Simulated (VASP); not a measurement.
# Tm under several levels and settings, part 2 of 3

Several runs on Tm, each with its own level, job or cell. Left out of this account: 2 further runs (ase eos and relaxation: it ended without a result to show). The start is a cell from a database of measured crystal structures.

VASP 6.6.1, plane waves and PAW; the level of theory is named at each step.

So far, pressure (GPa): step 2 (reference run) 2.16.

**3. Self-consistent run (PBEsol, atoms displaced, through ASE)**

This step: PBEsol, spin-polarised from a ferromagnetic start, 4f electrons in the core; plane waves and PAW (Tm_3) (VASP 6.6.1).

A single point gives energy, forces and stress at these settings. PBEsol restores the gradient expansion of exchange and is tuned for the cells of solids.

run.py reads:

```python
import numpy as np
from ase.calculators.vasp import Vasp
from ase import Atoms
from ase.dft.bandgap import bandgap

atoms = Atoms(['Tm', 'Tm'],
              cell=[[3.5375, 0.0, 0.0], [-1.76875, 3.06356487, 0.0], [0.0, 0.0, 5.5546]],
              scaled_positions=[[0.668877, 0.348538, 0.753092], [0.312668, 0.6408, 0.243831]],
              pbc=True)

calc = Vasp(
    xc='pbesol',
    pp='PBE',
    prec='Accurate',
    encut=400,
    ediff=1e-06,
    nelm=100,
    ismear=1,
    sigma=0.1,
    lreal=False,
    algo='Normal',
    ispin=2,
    lmaxmix=6,
    lorbit=11,
    lwave=False,
    lcharg=False,
    isif=2,
    pp_version='64',
    setups={'Tm': '_3'},
    kpts=(7, 7, 4),
    gamma=True,
    txt='vasp.out',
    magmom=[2.0, 2.0],
)
atoms.calc = calc

print("energy (eV):", round(atoms.get_potential_energy(), 6))
print("Fermi level (eV):", round(calc.get_fermi_level(), 4))
print("forces (eV/A):")
print(np.round(atoms.get_forces(), 4))
print("stress (GPa, Voigt, tension positive):", np.round(atoms.get_stress() * 160.21766, 3))
print("magnetic moment (muB):", round(atoms.get_magnetic_moment(), 3))
gap, p1, p2 = bandgap(calc, direct=False)
print("gap on the mesh (eV):", round(gap, 4))
```

The projector-augmented-wave data sets are Tm_3 (PBE family, release 64).

On the command line:

```console
> export ASE_VASP_COMMAND="mpirun -np 1 vasp_std"
> python run.py
```

Output:

```text
energy (eV): -9.771771
Fermi level (eV): 2.7704
forces (eV/A):
[[-0.0146 -0.1957 -0.1897]
 [ 0.0146  0.1957  0.1897]]
stress (GPa, Voigt, tension positive): [ 1.288  2.048  2.506 -0.078 -0.006 -0.023]
magnetic moment (muB): 0.001
gap on the mesh (eV): 0.0
```

Wall time 2.6 min (1 MPI rank of AMD EPYC 7R43, shared host); peak memory 0.19 GiB.

ASE turned this into the INCAR:

```
ENCUT = 400.000000
SIGMA = 0.100000
EDIFF = 1.00e-06
ALGO = Normal
GGA = PS
PREC = Accurate
ISIF = 2
ISMEAR = 1
ISPIN = 2
LMAXMIX = 6
LORBIT = 11
NELM = 100
MAGMOM = 2*2.0000
LCHARG = .FALSE.
LWAVE = .FALSE.
LREAL = .FALSE.
```

ASE turned this into the KPOINTS:

```
KPOINTS created by Atomic Simulation Environment
0
Gamma
7 7 4
0 0 0
```

vasp.out:

```text
[banner, memory and clock lines left out]
running    1 mpi-ranks, on    1 nodes
 distrk:  each k-point on    1 cores,    1 groups
 distr:  one band on    1 cores,    1 groups

 POSCAR found type information on POSCAR Tm
 POSCAR found :  1 types and       2 ions
|                                                                             |
|               ----> ADVICE to this user running VASP <----                  |
|                                                                             |
|     You enforced a specific xc type in the INCAR file but a different       |
|     [... a line on the potential file left out ...]
|     I HOPE YOU KNOW WHAT YOU ARE DOING!                                     |
|                                                                             |

 LDA part: xc-table for (Slater+PW92), standard interpolation
 POSCAR, INCAR and KPOINTS ok, starting setup
 FFT: planning ... GRIDC
 FFT: planning ... GRID_SOFT
 FFT: planning ... GRID
 WAVECAR not read
 entering main loop
       N       E                     dE             d eps       ncg     rms          rms(c)
DAV:   1     0.559511901428E+02    0.55951E+02   -0.72285E+03  5964   0.946E+02
DAV:   2    -0.548498414630E+01   -0.61436E+02   -0.59903E+02  6187   0.317E+02
DAV:   3    -0.894674704133E+01   -0.34618E+01   -0.32243E+01  9937   0.483E+01
DAV:   4    -0.900535223021E+01   -0.58605E-01   -0.58313E-01  8736   0.593E+00
DAV:   5    -0.900660587328E+01   -0.12536E-02   -0.12533E-02  9205   0.757E-01    0.265E+01
DAV:   6    -0.955694812448E+01   -0.55034E+00   -0.46775E-01  9676   0.471E+00    0.154E+01
DAV:   7    -0.971244690119E+01   -0.15550E+00   -0.11225E-01  9690   0.326E+00    0.770E+00
DAV:   8    -0.976311832340E+01   -0.50671E-01   -0.12155E-01  7700   0.184E+00    0.184E+00
DAV:   9    -0.975782261370E+01    0.52957E-02   -0.11945E-02  7571   0.581E-01    0.755E-01
DAV:  10    -0.976642845868E+01   -0.86058E-02   -0.12029E-02  8292   0.535E-01    0.639E-01
DAV:  11    -0.977066104494E+01   -0.42326E-02   -0.76937E-03  7515   0.412E-01    0.164E-01
DAV:  12    -0.977104494402E+01   -0.38390E-03   -0.16494E-03  7907   0.183E-01    0.217E-01
DAV:  13    -0.977128024387E+01   -0.23530E-03   -0.43185E-04  9194   0.114E-01    0.266E-02
DAV:  14    -0.977128563373E+01   -0.53899E-05   -0.31453E-05  8591   0.348E-02    0.227E-02
DAV:  15    -0.977128785954E+01   -0.22258E-05   -0.12551E-05  8574   0.182E-02    0.719E-03
DAV:  16    -0.977128794258E+01   -0.83038E-07   -0.12156E-06  6474   0.765E-03
   1 F= -.97712879E+01 E0= -.97717710E+01  d E =0.144910E-02  mag=     0.0003
```

Parts of OUTCAR (step 3):

```text
 Subroutine GETGRP returns: Found  2 space group operations
 (whereof  1 operations were pure point group operations)

The static configuration has the point symmetry C_1 .
 The point group associated with its full space group is S_2 .

 Found     99 irreducible k-points:

   k-points           NKPTS =     99   k-points in BZ     NKDIM =     99   number of bands    NBANDS=     15

   dimension x,y,z NGX =    24 NGY =   24 NGZ =   36
   dimension x,y,z NGXF=    48 NGYF=   48 NGZF=   72

   ENCUT  =  400.0 eV  29.40 Ry    5.42 a.u.   5.77  5.77  9.06*2*pi/ulx,y,z

   NELECT =      18.0000    total number of electrons

 E-fermi :   2.7704

 spin component 1
 k-point     1 :       0.0000    0.0000    0.0000
  band No.  band energies     occupation
    ...
      4     -22.2975      1.00000
      5     -22.2878      1.00000
      6     -22.2413      1.00000
      7      -2.9269      1.00000
      8       0.4276      1.00000
      9       3.6715     -0.00000
     10       4.7244     -0.00000
     11       4.8549      0.00000
     12       5.0275      0.00000
     13       5.5141      0.00000
    ...

 k-point     2 :       0.1429    0.0000    0.0000
  band No.  band energies     occupation
    ...
      4     -22.3666      1.00000
      5     -22.3036      1.00000
      6     -22.2605      1.00000
      7      -2.4454      1.00000
      8       0.9058      1.00000
      9       3.2816     -0.00000
     10       3.8998     -0.00000
     11       4.9141      0.00000
     12       5.2787      0.00000
     13       5.3321      0.00000
    ...

 k-point     3 :       0.0000    0.1429    0.0000
  band No.  band energies     occupation
    ...
      4     -22.3692      1.00000
      5     -22.2995      1.00000
      6     -22.2549      1.00000
      7      -2.4502      1.00000
      8       0.8827      1.00000
      9       3.2143     -0.00000
     10       3.9710     -0.00000
     11       4.8768      0.00000
     12       5.1844      0.00000
     13       5.4453      0.00000
    ...

 k-point     4 :      -0.1429    0.1429    0.0000
  band No.  band energies     occupation
    ...
      4     -22.3667      1.00000
      5     -22.3034      1.00000
      6     -22.2601      1.00000
      7      -2.4457      1.00000
      8       0.9044      1.00000
      9       3.2765     -0.00000
     10       3.9054     -0.00000
     11       4.9127      0.00000
     12       5.2745      0.00000
     13       5.3393      0.00000
    ...

  Total       -0.4837551     -0.7695963     -0.9415519      0.0088004      0.0292250      0.0021033
  in kB      -12.8753724    -20.4831732    -25.0598543      0.2342269      0.7778383      0.0559814
  external PRESSURE =     -19.4728000 kB  Pullay stress =       0.0000000 kB

  energy-cutoff  :      400.00
  volume of cell :       60.20
      direct lattice vectors                 reciprocal lattice vectors
     3.537500000  0.000000000  0.000000000     0.282685512  0.163208556  0.000000000
    -1.768750000  3.063564870  0.000000000     0.000000000  0.326417113  0.000000000
     0.000000000  0.000000000  5.554600000     0.000000000  0.000000000  0.180030965

 POSITION                                       TOTAL-FORCE (eV/Angst)
 -----------------------------------------------------------------------------------
      1.74968      1.06777      4.18312        -0.014577     -0.195667     -0.189732
     -0.02735      1.96313      1.35438         0.014577      0.195667      0.189732
 -----------------------------------------------------------------------------------
    total drift:                               -0.000009      0.000011      0.000007

  FREE ENERGIE OF THE ION-ELECTRON SYSTEM (eV)
  ---------------------------------------------------
  free  energy   TOTEN  =        -9.7712879426 eV

  energy  without entropy=       -9.7727370426  energy(sigma->0) =       -9.77177098

 total charge
# of ion       s       p       d       tot
------------------------------------------
    1        0.551   6.582   1.063   8.197
    2        0.551   6.582   1.063   8.197
--------------------------------------------------
tot          1.103  13.165   2.127  16.395

 magnetization (x)
# of ion       s       p       d       tot
------------------------------------------
    1        0.000   0.000   0.000   0.000
    2        0.000   0.000   0.000   0.000
--------------------------------------------------
tot          0.000   0.000   0.000   0.001

[... 1 part as in an earlier step ...]

[... 11 further parts left out ...]
```

The data set Tm_3 holds the 4f electrons frozen in the core, so no f bands or f moments appear. The PAW data sets were made with PBE, which is usual practice but a small mismatch for other functionals.

Numbers from this step:

```
SCF cycles              : 16
electrons               : 18
bands                   : 15
irreducible k-points    : 99
symmetry operations     : 2
free energy (TOTEN)     : -9.771 eV
energy at zero smearing : -9.772 eV
Fermi energy            : 2.770 eV
pressure                : -1.947 GPa
```

The spin moment in the PAW sphere vanishes on all atoms.

Force by atom:

```csv
atom,x (eV/Å),y (eV/Å),z (eV/Å),size
Tm1,-0.015,-0.196,-0.190,0.273
Tm2,0.015,0.196,0.190,0.273
```

The pressure is -1.95 GPa and the largest force 0.273 eV/Å, so the cell is not at a minimum at these settings.

**4. Full relaxation (revTPSS + D3, through ASE)**

This step: revTPSS with D3, spin-polarised from a ferromagnetic start, 4f electrons in the core; plane waves and PAW (Tm_3) (VASP 6.6.1).

Properties are meant for the cell that this level of theory prefers, so cell and atoms are relaxed first (ISIF = 3) until forces and stress are small; EDIFFG sets the threshold. A dispersion term adds the long-range attraction that semilocal functionals lack. D3 makes the C6 coefficients depend on coordination; zero damping switches the term off at short range.

run.py reads:

```python
import numpy as np
from ase.calculators.vasp import Vasp
from ase.io import read

atoms = read('Tm.cif')

calc = Vasp(
    xc='revtpss',
    pp='PBE',
    prec='Accurate',
    encut=400,
    ediff=1e-06,
    nelm=100,
    ismear=1,
    sigma=0.1,
    lreal=False,
    algo='Normal',
    ivdw=11,
    vdw_s6=1.0,
    vdw_s8=1.3666,
    vdw_sr=1.3491,
    lasph=True,
    ispin=2,
    lmaxmix=6,
    lorbit=11,
    lwave=False,
    lcharg=False,
    ibrion=2,
    nsw=60,
    isif=3,
    ediffg=-0.01,
    pp_version='64',
    setups={'Tm': '_3'},
    kpts=(7, 7, 4),
    gamma=True,
    txt='vasp.out',
    custom={'VDW_SR8': '1'},
    magmom=[2.0, 2.0],
)
atoms.calc = calc

print("energy (eV):", round(atoms.get_potential_energy(), 6))
print("Fermi level (eV):", round(calc.get_fermi_level(), 4))
print("forces (eV/A):")
print(np.round(atoms.get_forces(), 4))
print("stress (GPa, Voigt, tension positive):", np.round(atoms.get_stress() * 160.21766, 3))
print("magnetic moment (muB):", round(atoms.get_magnetic_moment(), 3))
print("cell (A, degrees):", np.round(atoms.cell.cellpar(), 4))
print("volume (A^3):", round(atoms.get_volume(), 4))
print("positions:")
print(np.round(atoms.get_scaled_positions(), 5))
```

Tm.cif reads:

```cif
data_Tm
_cell_length_a 3.53750000
_cell_length_b 3.53750000
_cell_length_c 5.55460000
_cell_angle_alpha 90.00000000
_cell_angle_beta 90.00000000
_cell_angle_gamma 120.00000000
_space_group_name_H-M_alt 'P6_3/mmc'
_space_group_name_Hall '-P 6c 2c'
_space_group_IT_number 194
loop_
_space_group_symop_operation_xyz
'x,y,z'
'-x,-y,-z'
'x-y,x,z+1/2'
'-x+y,-x,-z+1/2'
'-y,x-y,z'
'y,-x+y,-z'
'-x,-y,z+1/2'
'x,y,-z+1/2'
'-x+y,-x,z'
'x-y,x,-z'
'y,-x+y,z+1/2'
'-y,x-y,-z+1/2'
'-y,-x,-z+1/2'
'y,x,z+1/2'
'-x,-x+y,-z'
'x,x-y,z'
'-x+y,y,-z+1/2'
'x-y,-y,z+1/2'
'y,x,-z'
'-y,-x,z'
'x,x-y,-z+1/2'
'-x,-x+y,z+1/2'
'x-y,-y,-z'
'-x+y,y,z'
loop_
_atom_site_label
_atom_site_type_symbol
_atom_site_symmetry_multiplicity
_atom_site_Wyckoff_symbol
_atom_site_fract_x
_atom_site_fract_y
_atom_site_fract_z
_atom_site_occupancy
Tm1 Tm 2 c 0.6666666667 0.3333333333 0.7500000000 1
```

Output:

```text
energy (eV): 59.266174
Fermi level (eV): 3.3233
forces (eV/A):
[[ 0. -0. -0.]
 [-0.  0.  0.]]
stress (GPa, Voigt, tension positive): [ 0.007  0.007  0.114 -0.     0.    -0.   ]
magnetic moment (muB): -0.0
cell (A, degrees): [  3.4486   3.4486   5.2869  90.      90.     120.    ]
volume (A^3): 54.4518
positions:
[[0.66667 0.33333 0.75   ]
 [0.33333 0.66667 0.25   ]]
```

The job ended after 10 min (1 MPI rank; peak memory 0.16 GiB).

ASE turned this into the INCAR:

```
ENCUT = 400.000000
SIGMA = 0.100000
VDW_S6 = 1.000000
VDW_S8 = 1.366600
VDW_SR = 1.349100
EDIFF = 1.00e-06
EDIFFG = -1.00e-02
ALGO = Normal
METAGGA = RTPSS
PREC = Accurate
IBRION = 2
ISIF = 3
ISMEAR = 1
ISPIN = 2
LMAXMIX = 6
LORBIT = 11
NELM = 100
NSW = 60
IVDW = 11
MAGMOM = 2*2.0000
LASPH = .TRUE.
LCHARG = .FALSE.
LWAVE = .FALSE.
LREAL = .FALSE.
VDW_SR8 = 1  # <Custom ASE key>
```

ASE turned this into the KPOINTS:

```
KPOINTS created by Atomic Simulation Environment
0
Gamma
7 7 4
0 0 0
```

vasp.out:

```text
[banner, memory and clock lines left out]
running    1 mpi-ranks, on    1 nodes
[...]
[... a notice as in an earlier step ...]

 LDA part: xc-table for (None), standard interpolation
 POSCAR, INCAR and KPOINTS ok, starting setup
[...]
entering main loop
       N       E                     dE             d eps       ncg     rms          rms(c)
DAV:   1     0.156465293436E+03    0.15647E+03   -0.94362E+03  1440   0.132E+03
DAV:   2     0.756988312629E+02   -0.80766E+02   -0.78786E+02  1447   0.390E+02
DAV:   3     0.709316309857E+02   -0.47672E+01   -0.44971E+01  2335   0.609E+01
DAV:   4     0.708158119292E+02   -0.11582E+00   -0.11511E+00  2203   0.971E+00
[...]
DAV:  13     0.602603091795E+02    0.34435E-05   -0.55941E-06  1994   0.211E-02    0.109E-02
DAV:  14     0.602603122441E+02    0.30646E-05   -0.14165E-06  1373   0.115E-02    0.329E-03
DAV:  15     0.602603125607E+02    0.31656E-06   -0.33141E-07  1126   0.664E-03
   1 F= 0.59358800E+02 E0= 0.59358242E+02  d E =0.593588E+02  mag=    -0.0000
[... from here on, the cycles between the ionic steps are left out ...]
   2 F= 0.59272747E+02 E0= 0.59272796E+02  d E =-.860526E-01  mag=    -0.0000
   3 F= 0.59267647E+02 E0= 0.59267679E+02  d E =-.911524E-01  mag=     0.0000
   4 F= 0.59267664E+02 E0= 0.59267689E+02  d E =-.911356E-01  mag=     0.0000
   5 F= 0.59266637E+02 E0= 0.59266668E+02  d E =-.102773E-02  mag=     0.0000
   6 F= 0.59266280E+02 E0= 0.59266328E+02  d E =-.138446E-02  mag=     0.0000
   7 F= 0.59266150E+02 E0= 0.59266178E+02  d E =-.151438E-02  mag=    -0.0000
[...]
hard stop encountered!  aborting job ...
[...]
|     The electronic self-consistency was not achieved in the given           |
[...]
soft stop encountered!  aborting job ...
   8 F= 0.59266146E+02 E0= 0.59266174E+02  d E =-.836882E-04  mag=    -0.0000
 deleting file STOPCAR
```

The run was stopped at its time limit, by a STOPCAR file.

By then 7 ionic steps had been finished.

More ranks or a longer limit would be the way on, or going on from the last geometry.

[end of part 2 of 3]

[Lines on the potential files, build, host, timing and source positions are cut from VASP's logs without a mark.]

[Logs are printed without paths, hosts, clocks, repeated set-up lines and the standing remarks that a program may print on its own settings, such as how far it seeks lower states.]

[Hosts, paths, dates, database ids (printed as entryN), source tags and the programs' standing remarks are cut or masked in the printed files.]

[A measured line is paired with the nearest computed mode of its activity, which favours agreement.]

[In band tables of VASP the shares of atoms and orbitals are scaled to a sum of 1 inside the atoms' spheres.]
